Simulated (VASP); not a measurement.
# NaTiO3 (Pm-3m) in VASP: a series of runs

NaTiO3 is run at these levels: r2SCAN; tasks: single point.

Everything below comes from runs of VASP 6.6.1. Logs are shortened: lines on timing, memory, paths and dates and some standing lists are left out, and cuts for length are marked.

## Step 1: The cell of the first run

The structure is cubic, space group Pm-3m (No. 221). The conventional cell has a = 3.902 Å, b = 3.902 Å, c = 3.902 Å, α = 90.00°, β = 90.00°, γ = 90.00°. Na (site symmetry m-3m) has 12 O at 2.76 Å and 8 Ti at 3.38 Å within 3.6 Å. Within 2.6 Å of Ti (site symmetry m-3m) lie 6 O at 1.95 Å. Within 2.6 Å of O (site symmetry 4/mmm) lie 2 Ti at 1.95 Å.

## Step 2: Single point, r2SCAN

File POSCAR:

```
NaTiO3
1.0
    3.9023330000      0.0000000000      0.0000000000
    0.0000000000      3.9023330000      0.0000000000
    0.0000000000      0.0000000000      3.9023330000
Na Ti O
1 1 3
Direct
    0.0000000000      0.0000000000      0.0000000000
    0.5000000000      0.5000000000      0.5000000000
    0.5000000000      0.5000000000      0.0000000000
    0.5000000000      0.0000000000      0.5000000000
    0.0000000000      0.5000000000      0.5000000000
```

File INCAR.step1:

```
PREC = Accurate
ENCUT = 660
ISMEAR = 1
SIGMA = 0.15
LREAL = F
LASPH = T
NELM = 120
NBANDS = 26
GGA = PE
ALGO = Normal
EDIFF = 1E-5
LWAVE = T
LCHARG = F
GGA_COMPAT = F
```

File INCAR.step2:

```
PREC = Accurate
ENCUT = 660
EDIFF = 1E-6
ISMEAR = 1
SIGMA = 0.15
LREAL = F
LASPH = T
NELM = 120
ALGO = Normal
ISIF = 2
LWAVE = F
LCHARG = T
METAGGA = R2SCAN
LMIXTAU = T
LELF = T
LVHAR = T
NBANDS = 26
ISTART = 1
GGA_COMPAT = F
```

File KPOINTS:

```
regular mesh
0
Gamma
  2 2 2
```

Potentials or basis: VASP PAW PBE potentials, release 64 (Na_pv, Ti_sv, O).

The run is started by

```bash
$ cat potpaw_PBE.64/Na_pv/POTCAR potpaw_PBE.64/Ti_sv/POTCAR potpaw_PBE.64/O/POTCAR > POTCAR
$ cp INCAR.step1 INCAR
$ mpirun -np 1 vasp_std > vasp.out
$ cp INCAR.step2 INCAR
$ mpirun -np 1 vasp_std > vasp.out
```

OUTCAR:

```text
PREC = Accurate
   ENCUT = 660
   EDIFF = 1E-6
   ISMEAR = 1
   LREAL = F
   LASPH = T
   NELM = 120
   ISIF = 2
   METAGGA = R2SCAN
   ISTART = 1

 ion  position               nearest neighbor table
   1  0.000  0.000  0.000-
   2  0.500  0.500  0.500-   3 1.95   4 1.95   5 1.95   3 1.95   4 1.95   5 1.95
   3  0.500  0.500  0.000-   2 1.95   2 1.95
   4  0.500  0.000  0.500-   2 1.95   2 1.95
   5  0.000  0.500  0.500-   2 1.95   2 1.95

  LATTYP: Found a simple cubic cell.
 ALAT       =     3.9023330000

  Lattice vectors:

 A1 = (   3.9023330000,   0.0000000000,   0.0000000000)
 A2 = (   0.0000000000,   3.9023330000,   0.0000000000)
 A3 = (   0.0000000000,   0.0000000000,   3.9023330000)

Analysis of symmetry for initial positions (statically):
=====================================================================
 Subroutine PRICEL returns:
 Original cell was already a primitive cell.

 Routine SETGRP: Setting up the symmetry group for a
 simple cubic supercell.

 Subroutine GETGRP returns: Found 48 space group operations
 (whereof 48 operations were pure point group operations)
 out of a pool of 48 trial point group operations.

The static configuration has the point symmetry O_h .

Analysis of symmetry for dynamics (positions and initial velocities):
=====================================================================
 Subroutine PRICEL returns:
 Original cell was already a primitive cell.

 Routine SETGRP: Setting up the symmetry group for a
 simple cubic supercell.

 Subroutine GETGRP returns: Found 48 space group operations
 (whereof 48 operations were pure point group operations)
 out of a pool of 48 trial point group operations.

The dynamic configuration has the point symmetry O_h .

 Subroutine INISYM returns: Found 48 space group operations
 (whereof 48 operations are pure point group operations),
 and found     1 'primitive' translations

----------------------------------------------------------------------------------------

                                     Primitive cell

  volume of cell :      59.4255

  direct lattice vectors                    reciprocal lattice vectors
     3.902333000  0.000000000  0.000000000     0.256256962  0.000000000  0.000000000
     0.000000000  3.902333000  0.000000000     0.000000000  0.256256962  0.000000000
     0.000000000  0.000000000  3.902333000     0.000000000  0.000000000  0.256256962

  length of vectors
     3.902333000  3.902333000  3.902333000     0.256256962  0.256256962  0.256256962

  position of ions in fractional coordinates (direct lattice)
     0.000000000  0.000000000  0.000000000
     0.500000000  0.500000000  0.500000000
     0.500000000  0.500000000  0.000000000
     0.500000000  0.000000000  0.500000000
     0.000000000  0.500000000  0.500000000

  ion indices of the primitive-cell ions
   primitive index   ion index
                 1           1
                 2           2
                 3           3
                 4           4
                 5           5

----------------------------------------------------------------------------------------

 KPOINTS: regular mesh

Automatic generation of k-mesh.
 Grid dimensions read from file:
 generate k-points for:    2    2    2

 Generating k-lattice:

  Cartesian coordinates                     Fractional coordinates (reciprocal lattice)
     0.128128481  0.000000000  0.000000000     0.500000000  0.000000000  0.000000000
     0.000000000  0.128128481  0.000000000     0.000000000  0.500000000  0.000000000
     0.000000000  0.000000000  0.128128481     0.000000000  0.000000000  0.500000000

  Length of vectors
     0.128128481  0.128128481  0.128128481

  Shift w.r.t. Gamma in fractional coordinates (k-lattice)
     0.000000000  0.000000000  0.000000000

 Subroutine IBZKPT returns following result:
 ===========================================

 Found      4 irreducible k-points:

 Following reciprocal coordinates:
            Coordinates               Weight
  0.000000  0.000000  0.000000      1.000000
  0.500000  0.000000  0.000000      3.000000
  0.500000  0.500000  0.000000      3.000000
  0.500000  0.500000  0.500000      1.000000
   k-points           NKPTS =      4   k-points in BZ     NKDIM =      4   number of bands    NBANDS=     26
   number of dos      NEDOS =    301   number of ions     NIONS =      5
   total plane-waves  NPLWV =  46656
   dimension x,y,z NGX =    36 NGY =   36 NGZ =   36
   dimension x,y,z NGXF=    72 NGYF=   72 NGZF=   72
   ions per type =               1   1   3
   NGX,Y,Z   is equivalent  to a cutoff of  15.34, 15.34, 15.34 a.u.
   NGXF,Y,Z  is equivalent  to a cutoff of  30.67, 30.67, 30.67 a.u.
 SYSTEM =  unknown system
   PREC   = accura    normal or accurate (medium, high low for compatibility)
   ISTART =      1    job   : 0-new  1-cont  2-samecut
   ICHARG =      0    charge: 1-file 2-atom 10-const
   ISPIN  =      1    spin polarized calculation?
   LNONCOLLINEAR =      F non collinear calculations
   LSORBIT =      F    spin-orbit coupling
   LASPH  =      T    aspherical Exc in radial PAW
   ENCUT  =  660.0 eV  48.51 Ry    6.96 a.u.   8.17  8.17  8.17*2*pi/ulx,y,z
   NELM   =    120;   NELMIN=  2; NELMDL=  0     # of ELM steps
   EDIFF  = 0.1E-05   stopping-criterion for ELM
   LREAL  =      F    real-space projection
   EDIFFG = 0.1E-04   stopping-criterion for IOM
   NSW    =      0    number of steps for IOM
   IBRION =     -1    ionic relax: 0-MD 1-quasi-New 2-CG
   NFREE  =      0    steps in history (QN), initial steepest desc. (CG)
   ISIF   =      2    stress and relaxation
   ISYM   =      2    0-nonsym 1-usesym 2-fastsym
   POTIM  = 0.5000    time-step for ionic-motion
   TEBEG  =    0.0;   TEEND  =   0.0 temperature during run
   PSTRESS=    0.0 pullay stress
   NELECT =      37.0000    total number of electrons
   NUPDOWN=      -1.0000    fix difference up-down
   EMIN   =  10.00;   EMAX   =-10.00  energy-range for DOS
   EFERMI =   0.00;   METHOD = LEGACY
   ISMEAR =     1;   SIGMA  =   0.15  broadening in eV -4-tet -1-fermi 0-gaus
   EFERMI_NEDOS =   21; number of points for ismear=-14 and -15
   IALGO  =     38    algorithm
   IMIX   =      4    mixing-type and parameters
     AMIX     =   0.40;   BMIX     =  1.00
     AMIX_MAG =   1.60;   BMIX_MAG =  1.00
  volume/ion in A,a.u.               =      11.89        80.20
  Fermi-wavevector in a.u.,A,eV,Ry     =   1.397927  2.641698 26.588494  1.954199
  Thomas-Fermi vector in A             =   2.521135
   LORBIT       =      0    0 simple, 1 ext, 2 COOP (PROOUT), +10 PAW based schemes
   METAGGA = R2SCAN    functional components
   LHFCALC =     F    Hartree Fock is set to
   AEXX    =    0.0000 exact exchange contribution
   IVDW    =     0    specifies the selected vdW correction
   LEPSILON=     F    determine dielectric tensor
   LRPA    =     F    only Hartree local field effects (RPA)
 non-spin polarized calculation
 Methfessel and Paxton  Order N= 1 SIGMA  =   0.15
  energy-cutoff  :      660.00
  volume of cell :       59.43
 maximum number of plane-waves:      2320
 NGX is ok and might be reduce to    36
   NGX = 17   NGY = 17   NGZ = 17

 number of electron      37.0000016 magnetization

 Free energy of the ion-electron system (eV)
  ---------------------------------------------------
  ext. energy  EPLUGINS =         0.00000000
  ---------------------------------------------------
  free energy    TOTEN  =       -46.21870433 eV

  energy without entropy =      -46.19108131  energy(sigma->0) =      -46.20949666

 E-fermi :   2.0975     XC(G=0): -10.9173

 val. band max:        1.4982534578   @ k =   0.0000   0.0000   0.0000
 cond. band min:       2.1180983418   @ k =   0.5000   0.5000   0.0000
 fundamental gap:      0.6198448841
 Fermi energy:         2.0974815534

 k-point     1 :       0.0000    0.0000    0.0000
  band No.  band energies     occupation
      1     -57.0406      2.00000
      2     -32.1958      2.00000
      3     -32.1958      2.00000
      4     -32.1958      2.00000
      5     -20.3686      2.00000
      6     -20.3686      2.00000
[... 18 lines left out ...]
     25       8.2129      0.00000
     26      14.2809      0.00000

 k-point     2 :       0.5000    0.0000    0.0000
  band No.  band energies     occupation
      1     -57.0391      2.00000
      2     -32.2704      2.00000
      3     -32.1933      2.00000
      4     -32.1933      2.00000
      5     -20.3975      2.00000
      6     -20.3671      2.00000
[... 18 lines left out ...]
     25      11.2989      0.00000
     26      11.7890      0.00000

 k-point     3 :       0.5000    0.5000    0.0000
  band No.  band energies     occupation
      1     -57.0375      2.00000
      2     -32.2676      2.00000
      3     -32.2676      2.00000
      4     -32.1908      2.00000
      5     -20.3856      2.00000
      6     -20.3856      2.00000
[... 18 lines left out ...]
     25      12.6486      0.00000
     26      13.5153      0.00000

 k-point     4 :       0.5000    0.5000    0.5000
  band No.  band energies     occupation
      1     -57.0359      2.00000
      2     -32.2647      2.00000
      3     -32.2647      2.00000
      4     -32.2647      2.00000
      5     -20.3791      2.00000
      6     -20.3791      2.00000
[... 18 lines left out ...]
     25      11.0654      0.00000
     26      15.3008      0.00000

------------------------ aborting loop because EDIFF is reached ----------------------------------------

  FORCE on cell =-STRESS in cart. coord.  units (eV):
  Direction    XX          YY          ZZ          XY          YZ          ZX
  --------------------------------------------------------------------------------------
  -------------------------------------------------------------------------------------
  Total       -1.7943543     -1.7943543     -1.7943543      0.0000000     -0.0000000      0.0000000
  in kB      -48.3777645    -48.3777645    -48.3777645      0.0000000     -0.0000000      0.0000000
  external PRESSURE =     -48.3777645 kB  Pullay stress =       0.0000000 kB

 VOLUME and BASIS-vectors are now :
 -----------------------------------------------------------------------------
  energy-cutoff  :      660.00
  volume of cell :       59.43
      direct lattice vectors                 reciprocal lattice vectors
     3.902333000  0.000000000  0.000000000     0.256256962  0.000000000  0.000000000
     0.000000000  3.902333000  0.000000000     0.000000000  0.256256962  0.000000000
     0.000000000  0.000000000  3.902333000     0.000000000  0.000000000  0.256256962

 POSITION                                       TOTAL-FORCE (eV/Angst)
 -----------------------------------------------------------------------------------
      0.00000      0.00000      0.00000         0.000000      0.000000      0.000000
      1.95117      1.95117      1.95117         0.000000      0.000000      0.000000
      1.95117      1.95117      0.00000         0.000000      0.000000      0.000000
      1.95117      0.00000      1.95117         0.000000      0.000000      0.000000
      0.00000      1.95117      1.95117         0.000000      0.000000      0.000000
 -----------------------------------------------------------------------------------
    total drift:                                0.000000      0.000000      0.000000

  FREE ENERGIE OF THE ION-ELECTRON SYSTEM (eV)
  ---------------------------------------------------
  free  energy   TOTEN  =       -46.2187043316 eV

  energy  without entropy=      -46.1910813122  energy(sigma->0) =      -46.20949666
```

It took 1.7 min on 1 thread of Intel Xeon 8259CL, shared host; peak memory 0.22 GiB.

What came out:

```yaml
Free_energy: -46.2187 eV
Pressure: -4.8 GPa
Band_gap_on_the_k_mesh: zero (an odd number of electrons rules out a gap without spin polarisation)
```

Caveat: the k points lie up to 0.81 Å⁻¹ apart, too coarse for converged energies and pressures of a metal; the PAW data sets were made with another functional, which shifts forces and pressure a little; an odd number of electrons without spin polarisation forces a metal; a magnetic or distorted state may lie lower; semilocal functionals often make such compounds metallic where correlation or magnetic order opens a gap, which also shifts bond lengths.

## Step 3: Single point, r2SCAN

POSCAR is that of step 2.

File INCAR.step1:

```
ALGO = Normal
EDIFF = 1E-5
ENCUT = 660
GGA = PE
GGA_COMPAT = F
ISMEAR = 1
LASPH = T
LCHARG = F
LREAL = F
LWAVE = T
NBANDS = 26
NELM = 120
PREC = Accurate
SIGMA = 0.15
```

File INCAR.step2:

```
ALGO = Normal
EDIFF = 1E-6
ENCUT = 660
GGA_COMPAT = F
ISIF = 2
ISMEAR = 1
ISTART = 1
LASPH = T
LCHARG = F
LMIXTAU = T
LREAL = F
LWAVE = F
METAGGA = R2SCAN
NBANDS = 26
NELM = 120
PREC = Accurate
SIGMA = 0.15
```

File KPOINTS:

```
k-points
0
Gamma
  3 3 3
```

Potentials or basis: VASP PAW PBE potentials, release 64 (Na_pv, Ti_sv, O).

The run is started by

```bash
$ cat potpaw_PBE.64/Na_pv/POTCAR potpaw_PBE.64/Ti_sv/POTCAR potpaw_PBE.64/O/POTCAR > POTCAR
$ cp INCAR.step1 INCAR
$ mpirun -np 1 vasp_std > vasp.out
$ cp INCAR.step2 INCAR
$ mpirun -np 1 vasp_std > vasp.out
```

Run time: 1.8 min. Hardware: 1 thread of Intel Xeon 8259CL, shared host; peak memory 0.22 GiB.

It converged, with:

* Free energy: -46.4313 eV
* Pressure: -4.9 GPa
* Band gap on the k mesh: zero (an odd number of electrons rules out a gap without spin polarisation)

Levels at points of the mesh, in eV from the Fermi level:
```
           k point  band 17  band 18  band 19  band 20  band 21  band 22
(0.00, 0.00, 0.00)    -0.25    -0.25    -0.25     2.84     2.84     2.84
```

Caveat: the k points lie up to 0.54 Å⁻¹ apart, too coarse for converged energies and pressures of a metal; the PAW data sets were made with another functional, which shifts forces and pressure a little; an odd number of electrons without spin polarisation forces a metal; a magnetic or distorted state may lie lower; semilocal functionals often make such compounds metallic where correlation or magnetic order opens a gap, which also shifts bond lengths.

The gap in the log of VASP goes by the Fermi energy; the results here count the filled bands.